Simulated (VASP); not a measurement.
Write the native input for VASP 6.6.1 that does the following.

```yaml
Task: work function
Functional: PBE
Potentials_or_basis: VASP PAW PBE potentials, release 64 (In_d, Sc_sv)
Cutoff: 520 eV
k_mesh: 8 × 8 × 1
Occupations: fermi-dirac, width 0.05 eV
Spin: no spin polarisation
Dipole_correction: yes
Further_INCAR_settings: ALGO = Normal; EDIFF = 1e-07; EFIELD = 0.3
```

The structure of ScIn lies in POSCAR:

```
ScIn
1.0
    3.1949435800      0.0000000000      0.0000000000
    0.0000000000      3.1949435800      0.0000000000
    0.0000000000      0.0000000000     25.9493383500
In Sc
3 3
Direct
    0.5000000000      0.5000000000      0.2890247103
    0.5000000000      0.5000000000      0.4578049421
    0.5000000000      0.5000000000      0.6265851738
    0.0000000000      0.0000000000      0.3734148262
    0.0000000000      0.0000000000      0.5421950579
    0.0000000000      0.0000000000      0.7109752897
```

The input as run:

INCAR

```
PREC     = Accurate       # precision mode
ENCUT    = 520            # plane-wave cutoff, eV
EDIFF    = 1E-7           # SCF threshold, eV
ISMEAR   = -1             # smearing method
SIGMA    = 0.05           # smearing width, eV
LREAL    = False          # projectors in reciprocal space
LASPH    = True           # aspherical terms in the spheres
NELM     = 80             # most SCF steps
ALGO     = Normal         # electronic algorithm
ISIF     = 2              # what is computed and relaxed
LWAVE    = False          # write WAVECAR
LCHARG   = False          # write CHGCAR
LDIPOL   = True         
IDIPOL   = 3            
DIPOL    = 0.5 0.5 0.500
GGA      = PE             # functional
EFIELD   = 0.3          
LVHAR    = True         
LVACPOTAV= True
```

KPOINTS

```
regular mesh
0
Gamma
  8 8 1
```

Potentials or basis: VASP PAW PBE potentials, release 64 (In_d, Sc_sv).

Command:

```bash
$ cat potpaw_PBE.64/In_d/POTCAR potpaw_PBE.64/Sc_sv/POTCAR > POTCAR
$ mpirun -np 1 vasp_std > vasp.out
```

It gave:

```
Largest force          : 0.159 eV/Å
Band gap on the k mesh : none (metal or under the smearing width)
```

Run time: 8.8 min on 1 thread of Intel(R) Xeon(R) Platinum 8259CL CPU @ 2.50GHz (Skylake/Cascade Lake) (shared host), peak memory 0.41 GiB.
